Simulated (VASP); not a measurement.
# Na3Ga4Si8O24 (a cell with a defect) (V_Na) in VASP: further runs, part 2 of 2

VASP 6.6.1. The steps go on from the part before.

## Step 3: Single point, PBEsol, collinear spin, ferromagnetic start

INCAR reads:

```
ALGO = Normal
EDIFF = 1E-6
ENCUT = 520
GGA = PS
ISIF = 2
ISMEAR = -1
ISPIN = 2
LASPH = T
LCHARG = F
LORBIT = 11
LREAL = Auto
LWAVE = F
MAGMOM = 0 0 0 0 0 0 0 0 0 0 0 0 0 0 0 0.05 0.05 0.05 0.05 0.07 0.21 0.05 0.05 0.04 0.04 0.02 0.02 0.05 0.05 0.1 0.1 0.21 0.07 0.19 0.19 0.03 0.03 0.02 0.02
NBANDS = 154
NELECT = 248.0
NELM = 150
NUPDOWN = 2.0
PREC = Accurate
SIGMA = 0.01
```

KPOINTS reads:

```
k-points
0
Gamma
  1 1 1
```

POSCAR reads:

```
Na3Ga4Si8O24
1.0
    4.7994392900     -4.3589681300      0.0080731500
    4.7994392900      4.3589681300      0.0080731500
   -3.2362660700      0.0000000000     10.0712826200
Na Ga Si O
3 4 8 24
Direct
    0.3027355393      0.6985337049      0.1243439456
    0.7028424804      0.2978765932      0.3744398145
    0.7033466176      0.2983542758      0.8741903687
    0.9061641219      0.0950818562      0.1243194071
    0.1022506464      0.9034648100      0.3768254955
    0.9137284359      0.0875990205      0.6243313683
    0.0978418309      0.8990442590      0.8718567848
    0.2026902257      0.3791362049      0.3617109778
    0.8054159378      0.6166770164      0.1370466964
    0.6216913042      0.8008068881      0.3858703134
    0.3846465708      0.1958142340      0.1116175196
    0.2005540081      0.3796098893      0.8628110071
    0.7962818562      0.6211088436      0.6364431566
    0.6221688270      0.7986025529      0.8869283532
    0.3801801614      0.2050377188      0.6122069472
    0.6451918538      0.6517104723      0.4945862850
    0.3475205525      0.3592437546      0.2503965216
    0.3627587714      0.3444490738      0.0019822056
    0.6567795927      0.6386094962      0.2466837785
    0.3849768700      0.9010974877      0.3508107725
    0.0901283865      0.6128066566      0.3882389565
    0.6211141942      0.0965096360      0.1478170227
    0.9046844571      0.3801854042      0.1009018499
    0.9717549151      0.8095637390      0.1846086587
    0.1917066463      0.0295427048      0.0640594660
    0.0361114869      0.1869122091      0.3146203306
    0.8141955583      0.9668689032      0.4334750742
    0.6420706645      0.6537659265      0.9982409860
    0.3496228737      0.3561079873      0.7540739764
    0.3646888742      0.3472505377      0.5000676376
    0.6540365764      0.6365850713      0.7485719286
    0.3885075590      0.9111829905      0.8604457145
    0.1003043956      0.6163361925      0.8978958163
    0.6206333996      0.1069888966      0.6425453354
    0.8943651879      0.3806793411      0.6060684311
    0.9613217900      0.8136629693      0.6854851193
    0.1876490171      0.0399690695      0.5631828286
    0.0344570040      0.1871244536      0.8151821418
    0.8143900165      0.9651774994      0.9340332394
```

Potentials or basis: VASP PAW PBE potentials, release 64 (Na_pv, Ga_d, Si, O).

Command:

```sh
$ cat potpaw_PBE.64/Na_pv/POTCAR potpaw_PBE.64/Ga_d/POTCAR potpaw_PBE.64/Si/POTCAR potpaw_PBE.64/O/POTCAR > POTCAR
$ mpirun -np 1 vasp_gam > vasp.out
```

OUTCAR:

```text
EDIFF = 1E-6
   ENCUT = 520
   GGA = PS
   ISIF = 2
   ISMEAR = -1
   ISPIN = 2
   LASPH = T
   LORBIT = 11
   LREAL = Auto
   NELECT = 248.0
   NELM = 150
   NUPDOWN = 2.0
   PREC = Accurate

 ion  position               nearest neighbor table
   1  0.303  0.699  0.124-  24 2.38  25 2.38
   2  0.703  0.298  0.374-  27 2.37
   3  0.703  0.298  0.874-  38 2.37
   4  0.906  0.095  0.124-  22 1.92  23 1.92  39 1.98  26 1.98  25 2.07  24 2.07
   5  0.102  0.903  0.377-  20 1.91  21 1.93  37 1.95  24 2.00  26 2.06  27 2.06
   6  0.914  0.088  0.624-  34 1.94  35 1.94  38 1.98  27 1.98  37 2.00  36 2.00
   7  0.098  0.899  0.872-  33 1.91  32 1.93  36 1.95  25 2.00  39 2.06  38 2.06
   8  0.203  0.379  0.362-  21 1.61  30 1.64  17 1.64  26 1.64  15 3.06  11 3.09
   9  0.805  0.617  0.137-  23 1.60  19 1.64  24 1.65  28 1.66  10 3.08  14 3.09
  10  0.622  0.801  0.386-  20 1.61  16 1.64  27 1.64  19 1.65  13 3.07   9 3.08
  11  0.385  0.196  0.112-  22 1.60  18 1.64  25 1.65  17 1.66  12 3.08   8 3.09
  12  0.201  0.380  0.863-  33 1.61  29 1.64  38 1.64  18 1.65  15 3.07  11 3.08
  13  0.796  0.621  0.636-  35 1.62  16 1.64  36 1.64  31 1.64  14 3.06  10 3.07
  14  0.622  0.799  0.887-  32 1.61  31 1.64  28 1.64  39 1.64  13 3.06   9 3.09
  15  0.380  0.205  0.612-  34 1.62  29 1.64  37 1.64  30 1.64   8 3.06  12 3.07
  16  0.645  0.652  0.495-  10 1.64  13 1.64
  17  0.348  0.359  0.250-   8 1.64  11 1.66
  18  0.363  0.344  0.002-  11 1.64  12 1.65
  19  0.657  0.639  0.247-   9 1.64  10 1.65
  20  0.385  0.901  0.351-  10 1.61   5 1.91
[... 5 lines left out ...]
  26  0.036  0.187  0.315-   8 1.64   4 1.98   5 2.06
  27  0.814  0.967  0.433-  10 1.64   6 1.98   5 2.06   2 2.37
  28  0.642  0.654  0.998-  14 1.64   9 1.66
  29  0.350  0.356  0.754-  12 1.64  15 1.64
  30  0.365  0.347  0.500-  15 1.64   8 1.64
  31  0.654  0.637  0.749-  13 1.64  14 1.64
  32  0.389  0.911  0.860-  14 1.61   7 1.93
  33  0.100  0.616  0.898-  12 1.61   7 1.91
  34  0.621  0.107  0.643-  15 1.62   6 1.94
  35  0.894  0.381  0.606-  13 1.62   6 1.94
  36  0.961  0.814  0.685-  13 1.64   7 1.95   6 2.00
  37  0.188  0.040  0.563-  15 1.64   5 1.95   6 2.00
  38  0.034  0.187  0.815-  12 1.64   6 1.98   7 2.06   3 2.37
  39  0.814  0.965  0.934-  14 1.64   4 1.98   7 2.06

  LATTYP: Found a base centered monoclinic cell.
 ALAT       =     9.5988921599
 B/A-ratio  =     0.9082231694
 C/A-ratio  =     1.1020517464
 COS(beta)  =    -0.3043274498

  Lattice vectors:

 A1 = (   4.7994392900,  -4.3589681300,   0.0080731500)
 A2 = (   4.7994392900,   4.3589681300,   0.0080731500)
 A3 = (  -3.2362660700,   0.0000000000,  10.0712826200)

Analysis of symmetry for initial positions (statically):
=====================================================================
 Subroutine PRICEL returns:
 Original cell was already a primitive cell.

 Routine SETGRP: Setting up the symmetry group for a
 base centered monoclinic supercell.

 Subroutine GETGRP returns: Found  1 space group operations
 (whereof  1 operations were pure point group operations)
 out of a pool of  4 trial point group operations.

The static configuration has the point symmetry C_1 .

Analysis of symmetry for dynamics (positions and initial velocities):
=====================================================================
 Subroutine PRICEL returns:
 Original cell was already a primitive cell.

 Routine SETGRP: Setting up the symmetry group for a
 base centered monoclinic supercell.

 Subroutine GETGRP returns: Found  1 space group operations
 (whereof  1 operations were pure point group operations)
 out of a pool of  4 trial point group operations.

The dynamic configuration has the point symmetry C_1 .

[... 178 lines left out ...]
   EFERMI_NEDOS =   21; number of points for ismear=-14 and -15
   IALGO  =     38    algorithm
   IMIX   =      4    mixing-type and parameters
     AMIX     =   0.40;   BMIX     =  1.00
     AMIX_MAG =   1.60;   BMIX_MAG =  1.00
  volume/ion in A,a.u.               =      10.81        72.96
  Fermi-wavevector in a.u.,A,eV,Ry     =   1.371674  2.592088 25.599212  1.881489
  Thomas-Fermi vector in A             =   2.497349
   LORBIT       =     11    0 simple, 1 ext, 2 COOP (PROOUT), +10 PAW based schemes
   GGA     = PS    functional components
   LHFCALC =     F    Hartree Fock is set to
   AEXX    =    0.0000 exact exchange contribution
   IVDW    =     0    specifies the selected vdW correction
   LEPSILON=     F    determine dielectric tensor
   LRPA    =     F    only Hartree local field effects (RPA)
 spin polarized calculation
  energy-cutoff  :      520.00
  volume of cell :      421.62
 maximum number of plane-waves:      5676
   NGX = 25   NGY = 25   NGZ = 39

 number of electron     247.9999986 magnetization       2.0000009

 Free energy of the ion-electron system (eV)
  ---------------------------------------------------
  ext. energy  EPLUGINS =         0.00000000
  ---------------------------------------------------
  free energy    TOTEN  =      -286.29978661 eV

  energy without entropy =     -286.29625508  energy(sigma->0) =     -286.29802085

 E-fermi :   2.5411     XC(G=0): -10.6793

 val. band max:        2.5100015820   @ k =   0.0000   0.0000   0.0000
 cond. band min:       2.5722357436   @ k =   0.0000   0.0000   0.0000
 fundamental gap:      0.0622341615
 Fermi energy:         2.6611994950

 spin component 1

 k-point     1 :       0.0000    0.0000    0.0000
  band No.  band energies     occupation
      1     -17.5484      1.00000
      2     -17.5430      1.00000
      3     -17.5305      1.00000
      4     -17.5274      1.00000
      5     -17.5262      1.00000
      6     -17.5224      1.00000
[... 128 lines left out ...]
    135      11.7797      0.00000
    136      11.8021      0.00000
 Fermi energy:         2.5411198245

 spin component 2

 k-point     1 :       0.0000    0.0000    0.0000
  band No.  band energies     occupation
      1     -17.5448      1.00000
      2     -17.5409      1.00000
      3     -17.5304      1.00000
      4     -17.5251      1.00000
      5     -17.5245      1.00000
      6     -17.5214      1.00000
[... 128 lines left out ...]
    135      11.8242      0.00000
    136      11.8285      0.00000
 [bands above 136 left out]

------------------------ aborting loop because EDIFF is reached ----------------------------------------

  FORCE on cell =-STRESS in cart. coord.  units (eV):
  Direction    XX          YY          ZZ          XY          YZ          ZX
  --------------------------------------------------------------------------------------
  -------------------------------------------------------------------------------------
  Total       -4.1605270     -6.4744958     -7.9617275     -0.0048228      0.0015587      0.4209852
  in kB      -15.8101238    -24.6032726    -30.2547964     -0.0183266      0.0059230      1.5997559
  external PRESSURE =     -23.5560643 kB  Pullay stress =       0.0000000 kB

 VOLUME and BASIS-vectors are now :
 -----------------------------------------------------------------------------
  energy-cutoff  :      520.00
  volume of cell :      421.62
      direct lattice vectors                 reciprocal lattice vectors
     4.799439290 -4.358968130  0.008073150     0.104122556 -0.114706046  0.033458330
     4.799439290  4.358968130  0.008073150     0.104122556  0.114706046  0.033458330
    -3.236266070  0.000000000 10.071282620    -0.000166929  0.000000000  0.099238579

 POSITION                                       TOTAL-FORCE (eV/Angst)
 -----------------------------------------------------------------------------------
      4.40312      1.72527      1.26039        -0.000010     -0.003130      0.000225
      3.59110     -1.76523      3.77917        -0.001479      0.001525     -0.000397
      1.97849     -1.76535      8.81231         0.004159      0.001640      0.001656
      4.40309     -3.53548      1.26014         0.002173      0.007157      0.002746
      3.60736      3.49247      3.80324        -0.004144     -0.008524     -0.006967
      2.78531     -3.60107      6.29590         0.001773      0.016141      0.001379
[... 31 lines left out ...]
     -1.57468      0.66547      8.21172        -0.046594     -0.005031     -0.012940
      5.51815      0.65728      9.42128         0.046264     -0.004177      0.012541
 -----------------------------------------------------------------------------------
    total drift:                               -0.008598     -0.006338     -0.006051

  FREE ENERGIE OF THE ION-ELECTRON SYSTEM (eV)
  ---------------------------------------------------
  free  energy   TOTEN  =      -286.2997866116 eV

  energy  without entropy=     -286.2962550790  energy(sigma->0) =     -286.29802085

 total charge

# of ion       s       p       d       tot
------------------------------------------
    1        0.047   5.994   0.000   6.041
    2        0.046   5.993   0.000   6.039
    3        0.046   5.993   0.000   6.039
    4        0.610   0.744  10.251  11.605
    5        0.607   0.746  10.252  11.606
    6        0.609   0.749  10.266  11.624
[... 31 lines left out ...]
   38        1.550   3.571   0.000   5.121
   39        1.550   3.569   0.000   5.119
--------------------------------------------------
tot         45.004 114.920  41.021 200.945

 magnetization (x)

# of ion       s       p       d       tot
------------------------------------------
    1       -0.000  -0.000   0.000  -0.000
    2       -0.000  -0.000   0.000  -0.000
    3       -0.000  -0.000   0.000  -0.000
    4       -0.001  -0.001   0.004   0.002
    5       -0.002  -0.003   0.003  -0.002
    6       -0.002  -0.001   0.002  -0.002
[... 31 lines left out ...]
   38        0.000   0.019   0.000   0.019
   39        0.000   0.021   0.000   0.022
--------------------------------------------------
tot          0.005   1.668   0.012   1.686
```

Run time: 8.4 min. Hardware: 1 thread of Intel Xeon Platinum 8375C at 2.90GHz (Ice Lake), shared host; peak memory 0.59 GiB.

What came out:

| Item | Value |
| --- | --- |
| Free energy | -286.2998 eV |
| Largest force | 0.111 eV/Å |
| Net moment | 2.00 μB per cell |
| Site moments | Na -0.00; Ga +0.00, -0.00; Si -0.01, -0.00; O +0.05, +0.07, +0.21, +0.04, +0.02, +0.10, +0.19, +0.03 μB |
| Valence electrons inside the program's atomic spheres | Na 6.04; Ga 11.61, 11.62; Si 1.65, 1.64; O 5.20, 5.11, 5.07, 5.12, 5.18, 5.08 |

Forces in eV/Å, atoms in the order of the input:
```
Na   0.000 -0.003  0.000
Na  -0.001  0.002  0.000
Na   0.004  0.002  0.002
Ga   0.002  0.007  0.003
Ga  -0.004 -0.009 -0.007
Ga   0.002  0.016  0.001
Ga   0.004 -0.011  0.003
Si   0.034 -0.018  0.010
Si  -0.019  0.031 -0.012
Si  -0.024 -0.030 -0.014
Si   0.021  0.033  0.008
Si   0.022 -0.030  0.015
Si  -0.030  0.018 -0.011
Si  -0.035 -0.017 -0.010
Si   0.031  0.016  0.010
O   -0.009  0.001  0.006
O    0.009 -0.001 -0.003
O    0.013  0.005 -0.006
O   -0.012  0.001  0.004
O   -0.038  0.090 -0.010
O    0.032  0.092  0.008
O    0.042 -0.095  0.012
O   -0.042 -0.101 -0.017
O    0.052  0.005  0.014
O   -0.050  0.007 -0.017
O   -0.048 -0.005 -0.011
O    0.047 -0.005  0.015
O   -0.012 -0.001  0.005
O    0.008  0.000 -0.007
O    0.010 -0.001  0.006
O   -0.010 -0.003 -0.003
O   -0.031  0.092 -0.012
O    0.036  0.092  0.012
O    0.035 -0.090  0.009
O   -0.039 -0.092 -0.008
O    0.048  0.005  0.014
O   -0.048  0.006 -0.011
O   -0.047 -0.005 -0.013
O    0.046 -0.004  0.013
```

Caveat: the k points lie up to 1.00 Å⁻¹ apart; the cell carries a net charge on a neutralising background, which shifts energy and pressure; the cell is charged against a uniform background, so pressure and absolute levels hang on convention; the PAW data sets were made with another functional, which shifts forces and pressure a little; the total moment is fixed, so each spin has its own Fermi level.
